In tetragonal SnO the two lowest Raman modes are almost purely motions of tin, so their frequencies show how stiffly the Sn–O bonds and the contacts between layers hold the tin planes. In the Eg mode these planes slide against each other; in the A1g mode they move oppositely along c. The paper cited below describes the two as a breathing of SnO units and a Sn–O stretch; the computed displacements lie on tin alone. LDA puts the Eg mode about 9 % too high, the largest disagreement with "Unveiling the nature of room-temperature-fabricated p-type SnO thin films: the critical role of intermediate phases, lattice disorder, and oxygen interstitials" (2024, doi:10.1039/d3ma01119d).

quantity                                unit  measured  LDA: value, miss  PBE+D3(BJ): value, miss  r2SCAN: value, miss  rev-vdW-DF2: value, miss
Eg Raman mode, lower                    cm⁻¹  ≈110      119.6, +9.6       111.5, +1.5              114.9, +4.9          111.2, +1.2
A1g Raman mode                          cm⁻¹  ≈210      215.3, +5.3       205.1, −4.9              215.6, +5.6          205.5, −4.5
CPU time of the runs behind the values  min             25 (Xeon 8259CL)  26 (Xeon 8375C)          69 (EPYC 9R14)       21 (Xeon 6975P)

The measured positions are approximate and the A1g peak is broad, so misses near 5 cm⁻¹ decide little.

The four levels were run with VASP. LDA is the simple baseline and tends to overbind layers; PBE+D3(BJ) and rev-vdW-DF2 add dispersion in different ways; r2SCAN should improve the bonds, generally at higher cost. The phonon runs took between 21 and 69 min of CPU time. All are harmonic and omit temperature and spin-orbit coupling.

The LDA run relaxes the crystal again, then displaces its atoms (IBRION = 6).

Input file:

    === INCAR.step1 ===
    SYSTEM = SnO
    PREC     = Accurate       ! precision mode
    ENCUT    = 600            ! plane-wave cutoff, eV
    EDIFF    = 1E-8           ! SCF threshold, eV
    ISMEAR   = 0              ! smearing method
    SIGMA    = 0.03           ! smearing width, eV
    LREAL    = .False.        ! projectors in reciprocal space
    LASPH    = .True.         ! aspherical terms in the spheres
    NELM     = 80             ! most SCF steps
    ALGO     = Fast           ! electronic algorithm
    ISIF     = 3              ! what is computed and relaxed
    LWAVE    = .False.        ! write WAVECAR
    LCHARG   = .False.        ! write CHGCAR
    KPAR     = 2
    IBRION   = 2              ! ionic algorithm
    NSW      = 40             ! ionic steps
    EDIFFG   = -0.002         ! ionic threshold
    === INCAR.step2 ===
    SYSTEM = SnO
    PREC     = Accurate       ! precision mode
    ENCUT    = 600            ! plane-wave cutoff, eV
    EDIFF    = 1E-8           ! SCF threshold, eV
    ISMEAR   = 0              ! smearing method
    SIGMA    = 0.03           ! smearing width, eV
    LREAL    = .False.        ! projectors in reciprocal space
    LASPH    = .True.         ! aspherical terms in the spheres
    NELM     = 80             ! most SCF steps
    ALGO     = Fast           ! electronic algorithm
    ISIF     = 2              ! what is computed and relaxed
    LWAVE    = .False.        ! write WAVECAR
    LCHARG   = .False.        ! write CHGCAR
    KPAR     = 2
    IBRION   = 6              ! ionic algorithm
    NFREE    = 2
    POTIM    = 0.015          ! step
    NSW      = 1              ! ionic steps
    === KPOINTS ===
    regular mesh
    0
    Gamma
      8 8 6
      0 0 0
    === POSCAR at the start ===
    SnO
    1.0
        3.7676347665      0.0000000000      0.0000000000
        0.0000000000      3.7676347665      0.0000000000
        0.0000000000      0.0000000000      4.6340962480
      Sn              O
         2     2
    Direct
         0.5000000000000000    0.0000000000000000    0.2479354366317779
         0.0000000000000000    0.5000000000000000    0.7520645633682221
         0.0000000000000000    0.0000000000000000    0.0000000000000000
         0.5000000000000000    0.5000000000000000    0.0000000000000000
    === PAW datasets ===
    Sn_d O (LDA set)
    [the cell comes from an earlier relaxation]

Command:

    cp INCAR.step1 INCAR
    mpirun -np 2 vasp_std > vasp.out
    cp CONTCAR POSCAR
    cp INCAR.step2 INCAR
    mpirun -np 2 vasp_std > vasp.out

Output ([...] marks what is left out):

    --- OSZICAR ---
    [last line of the first step]
       4 F= -.25737971E+02 E0= -.25737844E+02  d E =-.592980E-06
    --- OUTCAR ---
     The point group associated with its full space group is D_4h.
     Subroutine INISYM returns: Found 16 space group operations
     Found     60 irreducible k-points:
    [...]
       1 f  =   14.232325 THz    89.424336 2PiTHz  474.739264 cm-1    58.860141 meV
       2 f  =   14.232325 THz    89.424336 2PiTHz  474.739264 cm-1    58.860141 meV
       3 f  =   11.061951 THz    69.504289 2PiTHz  368.986974 cm-1    45.748534 meV
       4 f  =   10.803344 THz    67.879415 2PiTHz  360.360782 cm-1    44.679023 meV
       5 f  =    8.414447 THz    52.869528 2PiTHz  280.675730 cm-1    34.799340 meV
       6 f  =    8.414447 THz    52.869528 2PiTHz  280.675730 cm-1    34.799340 meV
       7 f  =    6.455457 THz    40.560832 2PiTHz  215.330866 cm-1    26.697613 meV
       8 f  =    3.585679 THz    22.529486 2PiTHz  119.605381 cm-1    14.829171 meV
       9 f  =    3.585679 THz    22.529486 2PiTHz  119.605381 cm-1    14.829171 meV
      10 f/i=    0.002971 THz     0.018666 2PiTHz    0.099097 cm-1     0.012286 meV
      11 f/i=    0.002971 THz     0.018666 2PiTHz    0.099097 cm-1     0.012286 meV
      12 f/i=    0.003328 THz     0.020909 2PiTHz    0.111005 cm-1     0.013763 meV

The run used 13 min of wall time (25 min of CPU time) on 2 MPI ranks of Intel Xeon Platinum 8259CL at 2.50GHz (Skylake/Cascade Lake), shared host; peak memory 0.46 GiB.

Modes 8 and 9 are the Eg pair and mode 7 is A1g. The last three, which should be zero, are within about 0.1 cm⁻¹ of it, so the displacements look sound. The electrons do not: F and E0 differ in the first step because states are partly filled. LDA makes this semiconductor gapless, a failure of the method, and the mesh and 0.03 eV smearing are unsuited to a metal. PBE+D3(BJ) also comes out metallic on this mesh yet misses Eg by only 1.5 cm⁻¹. It is a weak control, however: on a 12×12×10 mesh, in the cell of its phonon run, it keeps a gap of 0.07 eV, whereas LDA stays gapless there. How much the flaw adds to the LDA error is therefore open.

The r2SCAN run starts from its own relaxed cell.

The input, as changes against the previous one (- removed, + added):

    -INCAR.step1: ALGO = Fast
    +INCAR.step1: ALGO = Normal
    +INCAR.step1: LMIXTAU = T
    +INCAR.step1: METAGGA = R2SCAN
    -INCAR.step2: ALGO = Fast
    +INCAR.step2: ALGO = Normal
    +INCAR.step2: LMIXTAU = T
    +INCAR.step2: METAGGA = R2SCAN
    -POSCAR: 3.76763 0.00000 0.00000
    -POSCAR: 0.00000 3.76763 0.00000
    -POSCAR: 0.00000 0.00000 4.63410
    +POSCAR: 3.81259 0.00000 0.00000
    +POSCAR: 0.00000 3.81259 0.00000
    +POSCAR: 0.00000 0.00000 4.90003
    -POSCAR: 0.50000 0.00000 0.24794
    -POSCAR: 0.00000 0.50000 0.75206
    +POSCAR: 0.50000 0.00000 0.23501
    +POSCAR: 0.00000 0.50000 0.76499
    -PAW: Sn_d O (LDA set)
    +PAW: Sn_d O (PBE set)

Launched with:

    cp INCAR.step1 INCAR
    mpirun -np 2 vasp_std > vasp.out
    cp CONTCAR POSCAR
    cp INCAR.step2 INCAR
    mpirun -np 2 vasp_std > vasp.out

What it prints ([...] marks what is left out):

    --- OSZICAR ---
    [last line of the first step]
       1 F= -.66913309E+02 E0= -.66913309E+02  d E =-.669133E+02
    --- OUTCAR ---
     The point group associated with its full space group is D_4h.
     Subroutine INISYM returns: Found 16 space group operations
     Found     60 irreducible k-points:
    [...]
       1 f  =   14.066702 THz    88.383692 2PiTHz  469.214657 cm-1    58.175177 meV
       2 f  =   14.066702 THz    88.383692 2PiTHz  469.214657 cm-1    58.175177 meV
       3 f  =   11.539699 THz    72.506069 2PiTHz  384.922933 cm-1    47.724340 meV
       4 f  =   10.565916 THz    66.387611 2PiTHz  352.441036 cm-1    43.697100 meV
       5 f  =    7.901947 THz    49.649400 2PiTHz  263.580596 cm-1    32.679814 meV
       6 f  =    7.901947 THz    49.649400 2PiTHz  263.580596 cm-1    32.679814 meV
       7 f  =    6.463295 THz    40.610081 2PiTHz  215.592318 cm-1    26.730029 meV
       8 f  =    3.445593 THz    21.649302 2PiTHz  114.932624 cm-1    14.249823 meV
       9 f  =    3.445593 THz    21.649302 2PiTHz  114.932624 cm-1    14.249823 meV
      10 f/i=    0.007811 THz     0.049080 2PiTHz    0.260556 cm-1     0.032305 meV
      11 f/i=    0.007811 THz     0.049080 2PiTHz    0.260556 cm-1     0.032305 meV
      12 f/i=    0.019905 THz     0.125067 2PiTHz    0.663960 cm-1     0.082321 meV

Time: 35 min of wall time (69 min of CPU time) on 2 MPI ranks of AMD EPYC 9R14 (Zen 4), shared host; peak memory 0.5 GiB.

Here F equals E0, yet Eg is still 4.9 cm⁻¹ high.

Geometry is the likelier cause. The LDA cell is 5.9 % smaller than the database reference, and its gap between layers is 2.336 Å, against 2.52 Å cited in the paper. But r2SCAN has the widest gap, 2.597 Å, and the second-highest Eg mode, so the gap alone does not govern. The Sn–O length fits better: from LDA through r2SCAN and PBE+D3(BJ) to rev-vdW-DF2 it grows from 2.207 to 2.227, 2.243 and 2.245 Å while Eg falls, and A1g drops from about 216 to 205 cm⁻¹ between the second and third. Yet r2SCAN, whose bonds are already slightly longer than the 2.22 Å of the database structure, lowers Eg by only 4.7 cm⁻¹ from LDA, about half the excess. Short bonds alone would not explain it if the line lay at exactly 110 cm⁻¹; were it a few cm⁻¹ higher, r2SCAN would be about right and they might. This is also only a correlation over four levels; LDA phonons at the measured cell, and separately at the LDA cell on a denser mesh, would help to tell geometry from the false metallic state.

Anharmonicity typically lowers such modes by 1 to 3 % (a recalled range), too little by itself to remove the LDA excess. It would deepen the A1g deficits of PBE+D3(BJ) and rev-vdW-DF2, whose good Eg values may owe something to overlong bonds.

The LDA dielectric run on that denser mesh found no gap and gave ε∞ near 9 in the plane; its ε∞, Born charges and LO modes were discarded. r2SCAN and rev-vdW-DF2 have no linear-response data. Neither omission affects these dipole-free modes. PBE phonons did not finish in time.

The film is disordered, oxygen-rich and mixed with a Sn₃O₄-like phase, whose peaks near 138 and 176 cm⁻¹ could, if imperfectly separated, pull Eg up and A1g down. That would hide part of the LDA error in Eg, not create it. Grains of only a few nanometres, or heating by the laser (stated power 0.85 W), could lower the measured lines and so add to the apparent LDA excess. Bulk SnO, from memory, shows the upper line near 210 cm⁻¹ and the lower one a few cm⁻¹ above 110, so the state of the film may account for part of the LDA excess but is unlikely to be the main cause; together with the anharmonic softening it could remove roughly half.

LDA makes the Eg mode too stiff, probably in large part through its compressed geometry, though the gap between layers does not account for the excess alone, nor does the bond length if the peak is taken at 110 cm⁻¹, and its false metallic state may have a share. The other misses are too small for these approximate peak positions to separate the levels.
